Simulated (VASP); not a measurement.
# BeAu (P2_13) in VASP: single point with r2SCAN

Aim: the single point of BeAu with r2SCAN.

Program: VASP 6.6.1. These are calculated values, not measurements. Logs are shortened: lines on timing, memory, paths and dates and some standing lists are left out, and cuts for length are marked.

## Step 1: The cell of the first run

The structure is cubic, space group P2_13 (No. 198). Conventional cell: a = 4.668 Å, b = 4.668 Å, c = 4.668 Å, α = 90.00°, β = 90.00°, γ = 90.00°. Within 3.3 Å of Be (site symmetry 3) lie 7 Au at 2.47 to 2.53 Å and 6 Be at 2.89 Å. Au (site symmetry 3) has 7 Be at 2.47 to 2.53 Å and 6 Au at 2.88 Å within 3.3 Å.

## Step 2: Single point, r2SCAN

Input file POSCAR:

```
BeAu
1.0
    4.6680000000      0.0000000000      0.0000000000
    0.0000000000      4.6680000000      0.0000000000
    0.0000000000      0.0000000000      4.6680000000
Be Au
4 4
Direct
    0.8440000000      0.8440000000      0.8440000000
    0.6560000000      0.1560000000      0.3440000000
    0.3440000000      0.6560000000      0.1560000000
    0.1560000000      0.3440000000      0.6560000000
    0.1500000000      0.1500000000      0.1500000000
    0.3500000000      0.8500000000      0.6500000000
    0.6500000000      0.3500000000      0.8500000000
    0.8500000000      0.6500000000      0.3500000000
```

Input file INCAR.step1:

```
SYSTEM = BeAu
  ALGO = Normal
  EDIFF = 1E-4
  ENCUT = 520
  GGA = PE
  ISMEAR = 0
  LASPH = .True.
  LCHARG = .False.
  LREAL = .False.
  LWAVE = .True.
  NBANDS = 36
  NELM = 80
  PREC = Accurate
  SIGMA = 0.1
```

Input file INCAR.step2:

```
SYSTEM = BeAu
  ALGO = Normal
  EDIFF = 1E-6
  ENCUT = 520
  ISIF = 2
  ISMEAR = 0
  ISTART = 1
  LASPH = .True.
  LCHARG = .False.
  LMIXTAU = .True.
  LREAL = .False.
  LWAVE = .False.
  METAGGA = R2SCAN
  NBANDS = 36
  NELM = 80
  PREC = Accurate
  SIGMA = 0.1
```

Input file KPOINTS:

```
k-points
0
Gamma
  5 5 5
  0 0 0
```

Potentials or basis: VASP PAW PBE potentials, release 64 (Be, Au).

On the command line:

```bash
cat potpaw_PBE.64/Be/POTCAR potpaw_PBE.64/Au/POTCAR > POTCAR
cp INCAR.step1 INCAR
mpirun -np 1 vasp_std > vasp.out
cp INCAR.step2 INCAR
mpirun -np 1 vasp_std > vasp.out
```

OUTCAR:

```text
SYSTEM = BeAu
   EDIFF = 1E-6
   ENCUT = 520
   ISIF = 2
   ISMEAR = 0
   ISTART = 1
   LASPH = .True.
   LREAL = .False.
   METAGGA = R2SCAN
   NELM = 80
   PREC = Accurate

 ion  position               nearest neighbor table
   1  0.844  0.844  0.844-   5 2.47   6 2.48   7 2.48   8 2.48   7 2.53   8 2.53   6 2.53
   2  0.656  0.156  0.344-   6 2.47   5 2.48   7 2.48   8 2.48   7 2.53   8 2.53   5 2.53
   3  0.344  0.656  0.156-   7 2.47   6 2.48   5 2.48   8 2.48   8 2.53   6 2.53   5 2.53
   4  0.156  0.344  0.656-   8 2.47   6 2.48   7 2.48   5 2.48   6 2.53   5 2.53   7 2.53
   5  0.150  0.150  0.150-   1 2.47   2 2.48   3 2.48   4 2.48   3 2.53   4 2.53   2 2.53   6 2.88
                             7 2.88   8 2.88   6 2.88   8 2.88   7 2.88
   6  0.350  0.850  0.650-   2 2.47   1 2.48   3 2.48   4 2.48   3 2.53   4 2.53   1 2.53   8 2.88
                             5 2.88   5 2.88   7 2.88   7 2.88   8 2.88
   7  0.650  0.350  0.850-   3 2.47   2 2.48   1 2.48   4 2.48   4 2.53   2 2.53   1 2.53   8 2.88
                             5 2.88   8 2.88   6 2.88   6 2.88   5 2.88
   8  0.850  0.650  0.350-   4 2.47   2 2.48   3 2.48   1 2.48   2 2.53   1 2.53   3 2.53   7 2.88
                             5 2.88   7 2.88   5 2.88   6 2.88   6 2.88

  LATTYP: Found a simple cubic cell.
 ALAT       =     4.6680000000

  Lattice vectors:

 A1 = (   4.6680000000,   0.0000000000,   0.0000000000)
 A2 = (   0.0000000000,   4.6680000000,   0.0000000000)
 A3 = (   0.0000000000,   0.0000000000,   4.6680000000)

Analysis of symmetry for initial positions (statically):
=====================================================================
 Subroutine PRICEL returns:
 Original cell was already a primitive cell.

 Routine SETGRP: Setting up the symmetry group for a
 simple cubic supercell.

 Subroutine GETGRP returns: Found 12 space group operations
 (whereof  3 operations were pure point group operations)
 out of a pool of 48 trial point group operations.

The static configuration has the point symmetry C_3 .
 The point group associated with its full space group is T   .

Analysis of symmetry for dynamics (positions and initial velocities):
=====================================================================
 Subroutine PRICEL returns:
 Original cell was already a primitive cell.

 Routine SETGRP: Setting up the symmetry group for a
 simple cubic supercell.

 Subroutine GETGRP returns: Found 12 space group operations
 (whereof  3 operations were pure point group operations)
 out of a pool of 48 trial point group operations.

The dynamic configuration has the point symmetry C_3 .
 The point group associated with its full space group is T   .

 Subroutine INISYM returns: Found 12 space group operations
 (whereof  3 operations are pure point group operations),
 and found     1 'primitive' translations

----------------------------------------------------------------------------------------

                                     Primitive cell

  volume of cell :     101.7168

  direct lattice vectors                    reciprocal lattice vectors
     4.668000000  0.000000000  0.000000000     0.214224507  0.000000000  0.000000000
     0.000000000  4.668000000  0.000000000     0.000000000  0.214224507  0.000000000
     0.000000000  0.000000000  4.668000000     0.000000000  0.000000000  0.214224507

  length of vectors
     4.668000000  4.668000000  4.668000000     0.214224507  0.214224507  0.214224507

  position of ions in fractional coordinates (direct lattice)
     0.844000000  0.844000000  0.844000000
     0.656000000  0.156000000  0.344000000
     0.344000000  0.656000000  0.156000000
     0.156000000  0.344000000  0.656000000
     0.150000000  0.150000000  0.150000000
     0.350000000  0.850000000  0.650000000
     0.650000000  0.350000000  0.850000000
     0.850000000  0.650000000  0.350000000

  ion indices of the primitive-cell ions
   primitive index   ion index
                 1           1
                 2           2
                 3           3
                 4           4
                 5           5
                 6           6
                 7           7
                 8           8

----------------------------------------------------------------------------------------

 KPOINTS: k-points

Automatic generation of k-mesh.
 Grid dimensions read from file:
 generate k-points for:    5    5    5

 Generating k-lattice:

  Cartesian coordinates                     Fractional coordinates (reciprocal lattice)
     0.042844901  0.000000000  0.000000000     0.200000000  0.000000000  0.000000000
     0.000000000  0.042844901  0.000000000     0.000000000  0.200000000  0.000000000
     0.000000000  0.000000000  0.042844901     0.000000000  0.000000000  0.200000000

  Length of vectors
     0.042844901  0.042844901  0.042844901

  Shift w.r.t. Gamma in fractional coordinates (k-lattice)
     0.000000000  0.000000000  0.000000000

 Subroutine IBZKPT returns following result:
 ===========================================

 Found     11 irreducible k-points:

 Following reciprocal coordinates:
            Coordinates               Weight
  0.000000  0.000000  0.000000      1.000000
  0.200000  0.000000  0.000000      6.000000
  0.400000  0.000000  0.000000      6.000000
  0.200000  0.200000  0.000000     12.000000
  0.400000  0.200000  0.000000     12.000000
 -0.200000  0.400000  0.000000     12.000000
  0.400000  0.400000  0.000000     12.000000
  0.200000  0.200000  0.200000      8.000000
  0.400000  0.200000  0.200000     24.000000
  0.400000  0.400000  0.200000     24.000000
  0.400000  0.400000  0.400000      8.000000
   k-points           NKPTS =     11   k-points in BZ     NKDIM =     11   number of bands    NBANDS=     36
   number of dos      NEDOS =    301   number of ions     NIONS =      8
   total plane-waves  NPLWV =  46656
   dimension x,y,z NGX =    36 NGY =   36 NGZ =   36
   dimension x,y,z NGXF=    72 NGYF=   72 NGZF=   72
   ions per type =               4   4
   NGX,Y,Z   is equivalent  to a cutoff of  12.82, 12.82, 12.82 a.u.
   NGXF,Y,Z  is equivalent  to a cutoff of  25.64, 25.64, 25.64 a.u.
 SYSTEM =  BeAu
   PREC   = accura    normal or accurate (medium, high low for compatibility)
   ISTART =      1    job   : 0-new  1-cont  2-samecut
   ICHARG =      0    charge: 1-file 2-atom 10-const
   ISPIN  =      1    spin polarized calculation?
   LNONCOLLINEAR =      F non collinear calculations
   LSORBIT =      F    spin-orbit coupling
   LASPH  =      T    aspherical Exc in radial PAW
   ENCUT  =  520.0 eV  38.22 Ry    6.18 a.u.   8.68  8.68  8.68*2*pi/ulx,y,z
   NELM   =     80;   NELMIN=  2; NELMDL=  0     # of ELM steps
   EDIFF  = 0.1E-05   stopping-criterion for ELM
   LREAL  =      F    real-space projection
   EDIFFG = 0.1E-04   stopping-criterion for IOM
   NSW    =      0    number of steps for IOM
   IBRION =     -1    ionic relax: 0-MD 1-quasi-New 2-CG
   NFREE  =      0    steps in history (QN), initial steepest desc. (CG)
   ISIF   =      2    stress and relaxation
   ISYM   =      2    0-nonsym 1-usesym 2-fastsym
   POTIM  = 0.5000    time-step for ionic-motion
   TEBEG  =    0.0;   TEEND  =   0.0 temperature during run
   PSTRESS=    0.0 pullay stress
   NELECT =      52.0000    total number of electrons
   NUPDOWN=      -1.0000    fix difference up-down
   EMIN   =  10.00;   EMAX   =-10.00  energy-range for DOS
   EFERMI =   0.00;   METHOD = LEGACY
   ISMEAR =     0;   SIGMA  =   0.10  broadening in eV -4-tet -1-fermi 0-gaus
   EFERMI_NEDOS =   21; number of points for ismear=-14 and -15
   IALGO  =     38    algorithm
   IMIX   =      4    mixing-type and parameters
     AMIX     =   0.40;   BMIX     =  1.00
     AMIX_MAG =   1.60;   BMIX_MAG =  1.00
  volume/ion in A,a.u.               =      12.71        85.80
  Fermi-wavevector in a.u.,A,eV,Ry     =   1.309016  2.473682 23.313910  1.713524
  Thomas-Fermi vector in A             =   2.439644
   LORBIT       =      0    0 simple, 1 ext, 2 COOP (PROOUT), +10 PAW based schemes
   METAGGA = R2SCAN    functional components
   LHFCALC =     F    Hartree Fock is set to
   AEXX    =    0.0000 exact exchange contribution
   IVDW    =     0    specifies the selected vdW correction
   LEPSILON=     F    determine dielectric tensor
   LRPA    =     F    only Hartree local field effects (RPA)
 non-spin polarized calculation
 Gauss-broadening in eV      SIGMA  =   0.10
  energy-cutoff  :      520.00
  volume of cell :      101.72
 maximum number of plane-waves:      2777
 NGX is ok and might be reduce to    36
   NGX = 17   NGY = 17   NGZ = 17

 number of electron      51.9999997 magnetization

 Free energy of the ion-electron system (eV)
  ---------------------------------------------------
  ext. energy  EPLUGINS =         0.00000000
  ---------------------------------------------------
  free energy    TOTEN  =      -220.85081419 eV

  energy without entropy =     -220.83450399  energy(sigma->0) =     -220.84265909

 E-fermi :   8.9353     XC(G=0): -12.9574

 val. band max:        8.9118116352   @ k =   0.2000   0.2000   0.0000
 cond. band min:       8.9803355234   @ k =   0.4000   0.4000   0.0000
 fundamental gap:      0.0685238882
 Fermi energy:         8.9353119127

 k-point     1 :       0.0000    0.0000    0.0000
  band No.  band energies     occupation
      1      -2.4519      2.00000
      2       1.2149      2.00000
      3       1.2149      2.00000
      4       1.2149      2.00000
      5       1.9805      2.00000
      6       1.9805      2.00000
[... 28 lines left out ...]
     35      14.7994      0.00000
     36      15.6919      0.00000

 k-point     2 :       0.2000    0.0000    0.0000
  band No.  band energies     occupation
      1      -2.1367      2.00000
      2       0.9875      2.00000
      3       1.1851      2.00000
      4       1.2161      2.00000
      5       1.7597      2.00000
      6       1.8803      2.00000
[... 28 lines left out ...]
     35      15.2391      0.00000
     36      16.1016      0.00000
[... 310 lines left out ...]
     35      16.5181      0.00000
     36      16.7053      0.00000

 k-point    11 :       0.4000    0.4000    0.4000
  band No.  band energies     occupation
      1       0.3960      2.00000
      2       0.7393      2.00000
      3       1.0876      2.00000
      4       1.0915      2.00000
      5       1.7470      2.00000
      6       1.8956      2.00000
[... 28 lines left out ...]
     35      16.7914      0.00000
     36      16.8850      0.00000

------------------------ aborting loop because EDIFF is reached ----------------------------------------

  FORCE on cell =-STRESS in cart. coord.  units (eV):
  Direction    XX          YY          ZZ          XY          YZ          ZX
  --------------------------------------------------------------------------------------
  -------------------------------------------------------------------------------------
  Total        1.4608234      1.4608234      1.4608234      0.0000000     -0.0000000      0.0000000
  in kB       23.0099548     23.0099548     23.0099548      0.0000000     -0.0000000      0.0000000
  external PRESSURE =      23.0099548 kB  Pullay stress =       0.0000000 kB

 VOLUME and BASIS-vectors are now :
 -----------------------------------------------------------------------------
  energy-cutoff  :      520.00
  volume of cell :      101.72
      direct lattice vectors                 reciprocal lattice vectors
     4.668000000  0.000000000  0.000000000     0.214224507  0.000000000  0.000000000
     0.000000000  4.668000000  0.000000000     0.000000000  0.214224507  0.000000000
     0.000000000  0.000000000  4.668000000     0.000000000  0.000000000  0.214224507

 POSITION                                       TOTAL-FORCE (eV/Angst)
 -----------------------------------------------------------------------------------
      3.93979      3.93979      3.93979         0.040682      0.040682      0.040682
      3.06221      0.72821      1.60579        -0.040682     -0.040682      0.040682
      1.60579      3.06221      0.72821         0.040682     -0.040682     -0.040682
      0.72821      1.60579      3.06221        -0.040682      0.040682     -0.040682
      0.70020      0.70020      0.70020         0.059892      0.059892      0.059892
      1.63380      3.96780      3.03420        -0.059892     -0.059892      0.059892
      3.03420      1.63380      3.96780         0.059892     -0.059892     -0.059892
      3.96780      3.03420      1.63380        -0.059892      0.059892     -0.059892
 -----------------------------------------------------------------------------------
    total drift:                                0.000000      0.000000     -0.000000

  FREE ENERGIE OF THE ION-ELECTRON SYSTEM (eV)
  ---------------------------------------------------
  free  energy   TOTEN  =      -220.8508141878 eV

  energy  without entropy=     -220.8345039888  energy(sigma->0) =     -220.84265909
```

Run time: 75 s. Hardware: 1 thread of Intel Xeon Platinum 8488C (Sapphire Rapids), shared host; peak memory 0.22 GiB.

Results:

```yaml
Free_energy: -220.8508 eV
Pressure: 2.3 GPa
Largest_force: 0.104 eV/Å
Band_gap_on_the_k_mesh: zero (bands 26 and 27 overlap by 0.93 eV)
```

Forces on the atoms (eV/Å):
```
Be   0.041  0.041  0.041
Be  -0.041 -0.041  0.041
Be   0.041 -0.041 -0.041
Be  -0.041  0.041 -0.041
Au   0.060  0.060  0.060
Au  -0.060 -0.060  0.060
Au   0.060 -0.060 -0.060
Au  -0.060  0.060 -0.060
```

Caveat: the PAW data sets were made with another functional, which shifts forces and pressure a little; spin-orbit coupling is left out, which moves the levels of the heavy elements.

The gap in the log of VASP goes by the Fermi energy; the results here count the filled bands.